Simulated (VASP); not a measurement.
# Th3P4 (I-43d) in VASP: settings compared, part 2 of 2

VASP 6.6.1. Earlier steps stand in the parts before.

### Step 3. Electric field gradients, PBEsol

Input file INCAR:

```
SYSTEM = Th3P4
  PREC = Accurate
  ENCUT = 400
  EDIFF = 1E-8
  ISMEAR = -1
  SIGMA = 0.02
  LREAL = .FALSE.
  LASPH = .TRUE.
  NELM = 200
  ALGO = Normal
  ISIF = 2
  LWAVE = .FALSE.
  LCHARG = .FALSE.
  GGA = PS
  LEFG = .TRUE.
  NBANDS = 69
  GGA_COMPAT = .FALSE.
  LMAXMIX = 6
```

Input file KPOINTS:

```
Automatic mesh
0
G
  4 4 4
  0 0 0
```

Input file POSCAR:

```
Th3P4
1.0
   -4.3085000000      4.3085000000      4.3085000000
    4.3085000000     -4.3085000000      4.3085000000
    4.3085000000      4.3085000000     -4.3085000000
Th P
6 8
Direct
    0.2500000000      0.6250000000      0.3750000000
    0.3750000000      0.2500000000      0.6250000000
    0.7500000000      0.8750000000      0.1250000000
    0.1250000000      0.7500000000      0.8750000000
    0.6250000000      0.3750000000      0.2500000000
    0.8750000000      0.1250000000      0.7500000000
    0.1565712402      0.1565712402      0.1565712402
    0.8434287598      0.5000000000      0.0000000000
    0.5000000000      0.0000000000      0.3434287598
    0.0000000000      0.8434287598      0.5000000000
    0.3434287598      0.5000000000      0.0000000000
    0.6565712402      0.6565712402      0.6565712402
    0.0000000000      0.3434287598      0.5000000000
    0.5000000000      0.0000000000      0.8434287598
```

Potentials or basis: VASP PAW PBE potentials, release 64 (Th, P).

Started as:

```console
$ cat potpaw_PBE.64/Th/POTCAR potpaw_PBE.64/P/POTCAR > POTCAR
$ mpirun -np 1 vasp_std > vasp.out
```

OUTCAR:

```text
SYSTEM = Th3P4
   PREC = Accurate
   ENCUT = 400
   EDIFF = 1E-8
   ISMEAR = -1
   LREAL = .FALSE.
   LASPH = .TRUE.
   NELM = 200
   ISIF = 2
   GGA = PS

 ion  position               nearest neighbor table
   1  0.250  0.625  0.375-   8 2.94   9 2.94  12 2.94  13 2.94  11 3.03   7 3.03  10 3.03  14 3.03

   2  0.375  0.250  0.625-   9 2.94  11 2.94  12 2.94  10 2.94   7 3.03   8 3.03  13 3.03  14 3.03

   3  0.750  0.875  0.125-   7 2.94  10 2.94  14 2.94  11 2.94   9 3.03  12 3.03  13 3.03   8 3.03
[... 7 lines left out ...]
   7  0.157  0.157  0.157-   3 2.94   4 2.94   6 2.94   2 3.03   5 3.03   1 3.03
   8  0.843  0.500  0.000-   1 2.94   6 2.94   4 2.94   2 3.03   5 3.03   3 3.03
   9  0.500  0.000  0.343-   1 2.94   2 2.94   6 2.94   4 3.03   5 3.03   3 3.03
  10  0.000  0.843  0.500-   3 2.94   6 2.94   2 2.94   4 3.03   5 3.03   1 3.03
  11  0.343  0.500  0.000-   2 2.94   5 2.94   3 2.94   4 3.03   1 3.03   6 3.03
  12  0.657  0.657  0.657-   1 2.94   2 2.94   5 2.94   4 3.03   3 3.03   6 3.03
  13  0.000  0.343  0.500-   4 2.94   5 2.94   1 2.94   2 3.03   3 3.03   6 3.03
  14  0.500  0.000  0.843-   3 2.94   4 2.94   5 2.94   2 3.03   1 3.03   6 3.03

  LATTYP: Found a body centered cubic cell.
 ALAT       =     8.6170000000

  Lattice vectors:

 A1 = (  -4.3085000000,   4.3085000000,   4.3085000000)
 A2 = (   4.3085000000,  -4.3085000000,   4.3085000000)
 A3 = (   4.3085000000,   4.3085000000,  -4.3085000000)

Analysis of symmetry for initial positions (statically):
=====================================================================
 Subroutine PRICEL returns:
 Original cell was already a primitive cell.

 Routine SETGRP: Setting up the symmetry group for a
 body centered cubic supercell.

 Subroutine GETGRP returns: Found 24 space group operations
 (whereof  3 operations were pure point group operations)
 out of a pool of 48 trial point group operations.

[... 779 lines left out ...]
      2.82884      2.82884      2.82884         0.065718      0.065718      0.065718
      3.63391      0.67459     -0.67459        -0.065718      0.065718     -0.065718
      1.47966      5.78816     -1.47966        -0.065718     -0.065718      0.065718
 -----------------------------------------------------------------------------------
    total drift:                               -0.000001     -0.000001     -0.000001

  FREE ENERGIE OF THE ION-ELECTRON SYSTEM (eV)
  ---------------------------------------------------
  free  energy   TOTEN  =      -115.1933662037 eV

  energy  without entropy=     -115.1928167359  energy(sigma->0) =     -115.19309147

 Electric field gradients (V/A^2)
---------------------------------------------------------------------
 ion       V_xx      V_yy      V_zz      V_xy      V_xz      V_yz
---------------------------------------------------------------------
   1      25.222   -12.611   -12.611    -0.000    -0.000    -0.000
   2     -12.611    25.222   -12.611    -0.000    -0.000    -0.000
   3      25.222   -12.611   -12.611    -0.000    -0.000    -0.000
   4     -12.611    25.222   -12.611    -0.000    -0.000    -0.000
   5     -12.611   -12.611    25.222    -0.000    -0.000    -0.000
   6     -12.611   -12.611    25.222    -0.000    -0.000    -0.000
   7      -0.000     0.000    -0.000    -3.160    -3.160    -3.160
   8       0.000    -0.000    -0.000     3.160     3.160    -3.159
   9      -0.000    -0.000     0.000    -3.159     3.160     3.160
  10      -0.000     0.000    -0.000     3.160    -3.159     3.160
  11       0.000    -0.000    -0.000     3.160     3.160    -3.159
  12       0.000    -0.000    -0.000    -3.160    -3.160    -3.160
  13      -0.000     0.000    -0.000     3.160    -3.159     3.160
  14      -0.000    -0.000     0.000    -3.159     3.160     3.160
---------------------------------------------------------------------

 Electric field gradients after diagonalization (V/A^2)
 (convention: |V_zz| > |V_xx| > |V_yy|)
----------------------------------------------------------------------
 ion       V_xx      V_yy      V_zz     asymmetry (V_yy - V_xx)/ V_zz
----------------------------------------------------------------------
   1     -12.611   -12.611    25.222       0.000
   2     -12.611   -12.611    25.222       0.000
   3     -12.611   -12.611    25.222       0.000
   4     -12.611   -12.611    25.222       0.000
   5     -12.611   -12.611    25.222       0.000
   6     -12.611   -12.611    25.222       0.000
   7       3.160     3.160    -6.319       0.000
   8       3.161     3.159    -6.320       0.000
   9       3.161     3.159    -6.320       0.000
  10       3.161     3.159    -6.320       0.000
  11       3.161     3.159    -6.320       0.000
  12       3.160     3.160    -6.319       0.000
  13       3.161     3.159    -6.320       0.000
  14       3.161     3.159    -6.320       0.000
----------------------------------------------------------------------

           NMR quadrupolar parameters

 Cq : quadrupolar parameter    Cq=e*Q*V_zz/h
 eta: asymmetry parameters     (V_yy - V_xx)/ V_zz
 Q  : nuclear electric quadrupole moment in mb (millibarn)
----------------------------------------------------------------------
 ion       Cq(MHz)       eta       Q (mb)
----------------------------------------------------------------------
   1       0.061       0.000       1.000
   2       0.061       0.000       1.000
   3       0.061       0.000       1.000
   4       0.061       0.000       1.000
   5       0.061       0.000       1.000
   6       0.061       0.000       1.000
   7      -0.015       0.000       1.000
   8      -0.015       0.000       1.000
   9      -0.015       0.000       1.000
  10      -0.015       0.000       1.000
  11      -0.015       0.000       1.000
  12      -0.015       0.000       1.000
  13      -0.015       0.000       1.000
  14      -0.015       0.000       1.000
----------------------------------------------------------------------
```

OSZICAR:

```text
N       E                     dE             d eps       ncg     rms          rms(c)
DAV:   1     0.106364950917E+04    0.10636E+04   -0.38120E+04  1104   0.122E+03
DAV:   2     0.817270300848E+02   -0.98192E+03   -0.96013E+03  1416   0.358E+02
DAV:   3    -0.113226114384E+03   -0.19495E+03   -0.18917E+03  1648   0.137E+02
DAV:   4    -0.123927701474E+03   -0.10702E+02   -0.10593E+02  1496   0.396E+01
[... 12 lines left out ...]
DAV:  17    -0.115193366217E+03    0.20851E-07   -0.25150E-08  1008   0.672E-04    0.408E-03
DAV:  18    -0.115193366280E+03   -0.62548E-07   -0.13308E-08   859   0.530E-04    0.584E-03
DAV:  19    -0.115193366220E+03    0.60135E-07   -0.15191E-08   832   0.423E-04    0.180E-03
DAV:  20    -0.115193366202E+03    0.17896E-07   -0.42176E-09   739   0.346E-04    0.631E-04
DAV:  21    -0.115193366204E+03   -0.18772E-08   -0.23201E-09   705   0.231E-04
   1 F= -.11519337E+03 E0= -.11519309E+03  d E =-.549468E-03
```

Run time: 6.6 min. Hardware: 1 thread of Intel Xeon 8259CL, shared host; peak memory 0.39 GiB.

What came out:

- Free energy: -115.1934 eV
- Pressure: -2.3 GPa
- Largest force: 0.114 eV/Å
- Band gap on the k mesh: 0.17 eV (least direct gap 0.37 eV)
- Largest electric field gradient by atom: Th +25.2; P -6.3 V/Å²

Forces on the atoms (eV/Å):
```
Th   0.000  0.000  0.000
Th   0.000  0.000  0.000
Th   0.000  0.000  0.000
Th   0.000  0.000  0.000
Th   0.000  0.000  0.000
Th   0.000  0.000  0.000
P    0.066  0.066  0.066
P    0.066 -0.066 -0.066
P   -0.066 -0.066  0.066
P   -0.066  0.066 -0.066
P    0.066 -0.066 -0.066
P    0.066  0.066  0.066
P   -0.066  0.066 -0.066
P   -0.066 -0.066  0.066
```

Levels at points of the mesh, in eV from the valence-band top:
| k point | band 52 | band 53 | band 54 | band 55 | band 56 | band 57 | band 58 | band 59 | band 60 | band 61 |
| --- | --- | --- | --- | --- | --- | --- | --- | --- | --- | --- |
| (0.00, 0.00, 0.00) | -0.63 | -0.63 | -0.20 | -0.20 | -0.20 | 0.17 | 0.17 | 0.81 | 0.81 | 0.81 |
| (0.50, 0.00, 0.00) | -1.07 | -0.98 | -0.98 | -0.27 | -0.27 | 0.97 | 0.97 | 1.48 | 1.48 | 1.54 |
| (0.50, 0.50, 0.50) | -0.91 | -0.01 | -0.01 | -0.01 | -0.01 | 1.66 | 1.66 | 1.66 | 1.66 | 1.66 |

Electric field gradients, principal values (V/Å²):
| atom | least | middle | greatest (by size) |
| --- | --- | --- | --- |
| 1 Th | -12.611 | -12.611 | 25.222 |
| 2 Th | -12.611 | -12.611 | 25.222 |
| 3 Th | -12.611 | -12.611 | 25.222 |
| 4 Th | -12.611 | -12.611 | 25.222 |
| 5 Th | -12.611 | -12.611 | 25.222 |
| 6 Th | -12.611 | -12.611 | 25.222 |
| 7 P | 3.160 | 3.160 | -6.319 |
| 8 P | 3.159 | 3.161 | -6.320 |
| 9 P | 3.159 | 3.161 | -6.320 |
| 10 P | 3.159 | 3.161 | -6.320 |
| 11 P | 3.159 | 3.161 | -6.320 |
| 12 P | 3.160 | 3.160 | -6.319 |
| 13 P | 3.159 | 3.161 | -6.320 |
| 14 P | 3.159 | 3.161 | -6.320 |

Caveat: without QUAD_EFG the Cq values of the log hold for a quadrupole moment of 1 mb, not for the nuclei; the PAW data sets were made with another functional, which shifts forces and pressure a little; spin-orbit coupling is left out, which moves the levels of the heavy elements. A k mesh can miss the band edges.
